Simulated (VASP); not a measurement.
# Na3In (Fm-3m) in VASP: single point with r2SCAN

Aim: the single point of Na3In with r2SCAN.

Program: VASP 6.6.1. These are calculated values, not measurements. Logs are shortened: lines on timing, memory, paths and dates and some standing lists are left out, and cuts for length are marked.

## 1. The structure

It takes space group Fm-3m (No. 225, cubic). The conventional cell has a = 7.781 Å, b = 7.781 Å, c = 7.781 Å, α = 90.00°, β = 90.00°, γ = 90.00°. Na (site symmetry -43m) has 4 Na at 3.37 Å and 4 In at 3.37 Å as nearest neighbours. Na (site symmetry m-3m) has 8 Na at 3.37 Å as nearest neighbours. Around In (site symmetry m-3m) lie 8 Na at 3.37 Å.

The cell comes from a database or a generator and needn't be the stable form of this composition.

## 2. Single point, r2SCAN

POSCAR reads:

```
Na3In
1.0
    0.0000000000      3.8904590000      3.8904590000
    3.8904590000      0.0000000000      3.8904590000
    3.8904590000      3.8904590000      0.0000000000
Na In
3 1
Direct
    0.2500000000      0.2500000000      0.2500000000
    0.7500000000      0.7500000000      0.7500000000
    0.5000000000      0.5000000000      0.5000000000
    0.0000000000      0.0000000000      0.0000000000
```

INCAR.step1 reads:

```
PREC = Accurate
ENCUT = 520
ISMEAR = 1
SIGMA = 0.1
LREAL = F
LASPH = T
NELM = 80
NBANDS = 25
GGA = PE
ALGO = Normal
EDIFF = 1E-4
LWAVE = T
LCHARG = F
```

INCAR.step2 reads:

```
PREC = Accurate
ENCUT = 520
EDIFF = 1E-7
ISMEAR = 1
SIGMA = 0.1
LREAL = F
LASPH = T
NELM = 80
ALGO = Normal
ISIF = 2
LWAVE = F
LCHARG = F
METAGGA = R2SCAN
LMIXTAU = T
NBANDS = 25
ISTART = 1
```

KPOINTS reads:

```
Automatic mesh
0
Gamma
  8 8 8
```

Potentials or basis: VASP PAW PBE potentials, release 64 (Na_pv, In_d).

Command:

```bash
cat potpaw_PBE.64/Na_pv/POTCAR potpaw_PBE.64/In_d/POTCAR > POTCAR
cp INCAR.step1 INCAR
mpirun -np 1 vasp_std > vasp.out
cp INCAR.step2 INCAR
mpirun -np 1 vasp_std > vasp.out
```

OUTCAR:

```text
PREC = Accurate
   ENCUT = 520
   EDIFF = 1E-7
   ISMEAR = 1
   LREAL = F
   LASPH = T
   NELM = 80
   ISIF = 2
   METAGGA = R2SCAN
   ISTART = 1

 ion  position               nearest neighbor table
   1  0.250  0.250  0.250-   4 3.37   4 3.37   4 3.37   4 3.37
   2  0.750  0.750  0.750-   4 3.37   4 3.37   4 3.37   4 3.37
   3  0.500  0.500  0.500-
   4  0.000  0.000  0.000-   2 3.37   2 3.37   2 3.37   1 3.37   2 3.37   1 3.37   1 3.37   1 3.37

  LATTYP: Found a face centered cubic cell.
 ALAT       =     7.7809180000

  Lattice vectors:

 A1 = (   0.0000000000,   3.8904590000,   3.8904590000)
 A2 = (   3.8904590000,   0.0000000000,   3.8904590000)
 A3 = (   3.8904590000,   3.8904590000,   0.0000000000)

Analysis of symmetry for initial positions (statically):
=====================================================================
 Subroutine PRICEL returns:
 Original cell was already a primitive cell.

 Routine SETGRP: Setting up the symmetry group for a
 face centered cubic supercell.

 Subroutine GETGRP returns: Found 48 space group operations
 (whereof 48 operations were pure point group operations)
 out of a pool of 48 trial point group operations.

The static configuration has the point symmetry O_h .

Analysis of symmetry for dynamics (positions and initial velocities):
=====================================================================
 Subroutine PRICEL returns:
 Original cell was already a primitive cell.

 Routine SETGRP: Setting up the symmetry group for a
 face centered cubic supercell.

 Subroutine GETGRP returns: Found 48 space group operations
 (whereof 48 operations were pure point group operations)
 out of a pool of 48 trial point group operations.

The dynamic configuration has the point symmetry O_h .

 Subroutine INISYM returns: Found 48 space group operations
 (whereof 48 operations are pure point group operations),
 and found     1 'primitive' translations

----------------------------------------------------------------------------------------

                                     Primitive cell

  volume of cell :     117.7694

  direct lattice vectors                    reciprocal lattice vectors
     0.000000000  3.890459000  3.890459000    -0.128519540  0.128519540  0.128519540
     3.890459000  0.000000000  3.890459000     0.128519540 -0.128519540  0.128519540
     3.890459000  3.890459000  0.000000000     0.128519540  0.128519540 -0.128519540

  length of vectors
     5.501939882  5.501939882  5.501939882     0.222602373  0.222602373  0.222602373

  position of ions in fractional coordinates (direct lattice)
     0.250000000  0.250000000  0.250000000
     0.750000000  0.750000000  0.750000000
     0.500000000  0.500000000  0.500000000
     0.000000000  0.000000000  0.000000000

  ion indices of the primitive-cell ions
   primitive index   ion index
                 1           1
                 2           2
                 3           3
                 4           4

----------------------------------------------------------------------------------------

 KPOINTS: Automatic mesh

Automatic generation of k-mesh.
 Grid dimensions read from file:
 generate k-points for:    8    8    8

 Generating k-lattice:

  Cartesian coordinates                     Fractional coordinates (reciprocal lattice)
    -0.016064942  0.016064942  0.016064942     0.125000000  0.000000000  0.000000000
     0.016064942 -0.016064942  0.016064942     0.000000000  0.125000000  0.000000000
     0.016064942  0.016064942 -0.016064942     0.000000000  0.000000000  0.125000000

  Length of vectors
     0.027825297  0.027825297  0.027825297

  Shift w.r.t. Gamma in fractional coordinates (k-lattice)
     0.000000000  0.000000000  0.000000000

 Subroutine IBZKPT returns following result:
 ===========================================

 Found     29 irreducible k-points:

 Following reciprocal coordinates:
            Coordinates               Weight
  0.000000  0.000000  0.000000      1.000000
  0.125000  0.000000  0.000000      8.000000
  0.250000  0.000000  0.000000      8.000000
  0.375000  0.000000  0.000000      8.000000
  0.500000  0.000000  0.000000      4.000000
  0.125000  0.125000  0.000000      6.000000
[... 16 lines left out ...]
  0.500000  0.250000  0.125000     48.000000
 -0.375000  0.250000  0.125000     24.000000
 [... further k-points ...]
   k-points           NKPTS =     29   k-points in BZ     NKDIM =     29   number of bands    NBANDS=     25
   number of dos      NEDOS =    301   number of ions     NIONS =      4
   total plane-waves  NPLWV =  74088
   dimension x,y,z NGX =    42 NGY =   42 NGZ =   42
   dimension x,y,z NGXF=    84 NGYF=   84 NGZF=   84
   ions per type =               3   1
   NGX,Y,Z   is equivalent  to a cutoff of  12.69, 12.69, 12.69 a.u.
   NGXF,Y,Z  is equivalent  to a cutoff of  25.38, 25.38, 25.38 a.u.
 SYSTEM =  unknown system
   PREC   = accura    normal or accurate (medium, high low for compatibility)
   ISTART =      1    job   : 0-new  1-cont  2-samecut
   ICHARG =      0    charge: 1-file 2-atom 10-const
   ISPIN  =      1    spin polarized calculation?
   LNONCOLLINEAR =      F non collinear calculations
   LSORBIT =      F    spin-orbit coupling
   LASPH  =      T    aspherical Exc in radial PAW
   ENCUT  =  520.0 eV  38.22 Ry    6.18 a.u.  10.23 10.23 10.23*2*pi/ulx,y,z
   NELM   =     80;   NELMIN=  2; NELMDL=  0     # of ELM steps
   EDIFF  = 0.1E-06   stopping-criterion for ELM
   LREAL  =      F    real-space projection
   EDIFFG = 0.1E-05   stopping-criterion for IOM
   NSW    =      0    number of steps for IOM
   IBRION =     -1    ionic relax: 0-MD 1-quasi-New 2-CG
   NFREE  =      0    steps in history (QN), initial steepest desc. (CG)
   ISIF   =      2    stress and relaxation
   ISYM   =      2    0-nonsym 1-usesym 2-fastsym
   POTIM  = 0.5000    time-step for ionic-motion
   TEBEG  =    0.0;   TEEND  =   0.0 temperature during run
   PSTRESS=    0.0 pullay stress
   NELECT =      34.0000    total number of electrons
   NUPDOWN=      -1.0000    fix difference up-down
   EMIN   =  10.00;   EMAX   =-10.00  energy-range for DOS
   EFERMI =   0.00;   METHOD = LEGACY
   ISMEAR =     1;   SIGMA  =   0.10  broadening in eV -4-tet -1-fermi 0-gaus
   EFERMI_NEDOS =   21; number of points for ismear=-14 and -15
   IALGO  =     38    algorithm
   IMIX   =      4    mixing-type and parameters
     AMIX     =   0.40;   BMIX     =  1.00
     AMIX_MAG =   1.60;   BMIX_MAG =  1.00
  volume/ion in A,a.u.               =      29.44       198.69
  Fermi-wavevector in a.u.,A,eV,Ry     =   1.081991  2.044666 15.928401  1.170704
  Thomas-Fermi vector in A             =   2.218021
   LORBIT       =      0    0 simple, 1 ext, 2 COOP (PROOUT), +10 PAW based schemes
   METAGGA = R2SCAN    functional components
   LHFCALC =     F    Hartree Fock is set to
   AEXX    =    0.0000 exact exchange contribution
   IVDW    =     0    specifies the selected vdW correction
   LEPSILON=     F    determine dielectric tensor
   LRPA    =     F    only Hartree local field effects (RPA)
 non-spin polarized calculation
 Methfessel and Paxton  Order N= 1 SIGMA  =   0.10
  energy-cutoff  :      520.00
  volume of cell :      117.77
 maximum number of plane-waves:      3218
 NGX is ok and might be reduce to    42
   NGX = 21   NGY = 21   NGZ = 21

 number of electron      34.0000037 magnetization

 Free energy of the ion-electron system (eV)
  ---------------------------------------------------
  ext. energy  EPLUGINS =         0.00000000
  ---------------------------------------------------
  free energy    TOTEN  =       -33.61157798 eV

  energy without entropy =      -33.61110574  energy(sigma->0) =      -33.61142057

 E-fermi :   2.0712     XC(G=0):  -8.3000

 val. band max:        2.0261712311   @ k =  -0.3750   0.3750   0.0000
 cond. band min:       2.1037794874   @ k =  -0.2500   0.1250   0.0000
 fundamental gap:      0.0776082562
 Fermi energy:         2.0711614358

 k-point     1 :       0.0000    0.0000    0.0000
  band No.  band energies     occupation
      1     -23.9118      2.00000
      2     -23.9113      2.00000
      3     -23.9113      2.00000
      4     -23.4390      2.00000
      5     -23.4385      2.00000
      6     -23.4385      2.00000
[... 17 lines left out ...]
     24       7.4790      0.00000
     25       7.8105      0.00000

 k-point     2 :       0.1250    0.0000    0.0000
  band No.  band energies     occupation
      1     -23.9118      2.00000
      2     -23.9114      2.00000
      3     -23.9114      2.00000
      4     -23.4385      2.00000
      5     -23.4381      2.00000
      6     -23.4380      2.00000
[... 17 lines left out ...]
     24       6.7129      0.00000
     25       7.6036      0.00000

 k-point     3 :       0.2500    0.0000    0.0000
  band No.  band energies     occupation
      1     -23.9120      2.00000
      2     -23.9115      2.00000
      3     -23.9115      2.00000
      4     -23.4372      2.00000
      5     -23.4368      2.00000
      6     -23.4366      2.00000
[... 17 lines left out ...]
     24       6.9477      0.00000
     25       7.4521      0.00000

 k-point     4 :       0.3750    0.0000    0.0000
  band No.  band energies     occupation
      1     -23.9121      2.00000
      2     -23.9117      2.00000
      3     -23.9116      2.00000
      4     -23.4354      2.00000
      5     -23.4349      2.00000
      6     -23.4349      2.00000
[... 17 lines left out ...]
     24       7.9803      0.00000
     25       8.7665      0.00000
[... 477 lines left out ...]
 k-point    22 :       0.3750    0.2500    0.1250
  band No.  band energies     occupation
      1     -23.9121      2.00000
      2     -23.9118      2.00000
      3     -23.9114      2.00000
      4     -23.4389      2.00000
      5     -23.4368      2.00000
      6     -23.4344      2.00000
[... 17 lines left out ...]
     24       8.7308      0.00000
     25       8.9074      0.00000

 k-point    23 :       0.5000    0.2500    0.1250
  band No.  band energies     occupation
      1     -23.9123      2.00000
      2     -23.9118      2.00000
      3     -23.9116      2.00000
      4     -23.4389      2.00000
      5     -23.4367      2.00000
      6     -23.4349      2.00000
[... 17 lines left out ...]
     24       8.8238      0.00000
     25       9.1228      0.00000

 k-point    24 :      -0.3750    0.2500    0.1250
  band No.  band energies     occupation
      1     -23.9123      2.00000
      2     -23.9118      2.00000
      3     -23.9116      2.00000
      4     -23.4385      2.00000
      5     -23.4378      2.00000
      6     -23.4330      2.00000
[... 17 lines left out ...]
     24       8.2963      0.00000
     25       9.6576      0.00000

 [... further k-points ...]
[... 5 lines left out ...]
  --------------------------------------------------------------------------------------
  -------------------------------------------------------------------------------------
  Total       -0.1179721     -0.1179721     -0.1179721     -0.0000000      0.0000000      0.0000000
  in kB       -1.6049347     -1.6049347     -1.6049347     -0.0000000      0.0000000      0.0000000
  external PRESSURE =      -1.6049347 kB  Pullay stress =       0.0000000 kB

 VOLUME and BASIS-vectors are now :
 -----------------------------------------------------------------------------
  energy-cutoff  :      520.00
  volume of cell :      117.77
      direct lattice vectors                 reciprocal lattice vectors
     0.000000000  3.890459000  3.890459000    -0.128519540  0.128519540  0.128519540
     3.890459000  0.000000000  3.890459000     0.128519540 -0.128519540  0.128519540
     3.890459000  3.890459000  0.000000000     0.128519540  0.128519540 -0.128519540

 POSITION                                       TOTAL-FORCE (eV/Angst)
 -----------------------------------------------------------------------------------
      1.94523      1.94523      1.94523         0.000000      0.000000      0.000000
      5.83569      5.83569      5.83569        -0.000000      0.000000     -0.000000
      3.89046      3.89046      3.89046         0.000000     -0.000000      0.000000
      0.00000      0.00000      0.00000         0.000000     -0.000000      0.000000
 -----------------------------------------------------------------------------------
    total drift:                               -0.000000     -0.000000      0.000000

  FREE ENERGIE OF THE ION-ELECTRON SYSTEM (eV)
  ---------------------------------------------------
  free  energy   TOTEN  =       -33.6115779825 eV

  energy  without entropy=      -33.6111057403  energy(sigma->0) =      -33.61142057
```

Run time: 3.1 min. Hardware: 1 thread of Intel Xeon 6975P-C (Granite Rapids), shared host; peak memory 0.32 GiB.

What came out:

| Property | Result |
| --- | --- |
| Free energy | -33.6116 eV |
| Pressure | -0.2 GPa |
| Band gap on the k mesh | none (metal or under the smearing width) |

Levels at points of the mesh, in eV from the Fermi level:
| k point | band 15 | band 16 | band 17 | band 18 | band 19 | band 20 |
| --- | --- | --- | --- | --- | --- | --- |
| (0.00, 0.00, 0.00) | -6.17 | 1.14 | 1.14 | 1.14 | 1.77 | 3.64 |
| (0.50, 0.00, 0.00) | -5.28 | -2.45 | 0.70 | 0.70 | 2.27 | 3.03 |
| (0.50, 0.50, 0.00) | -5.00 | -1.99 | -0.31 | -0.31 | 0.71 | 2.19 |

Caveat: the PAW data sets were made with another functional, which shifts forces and pressure a little.
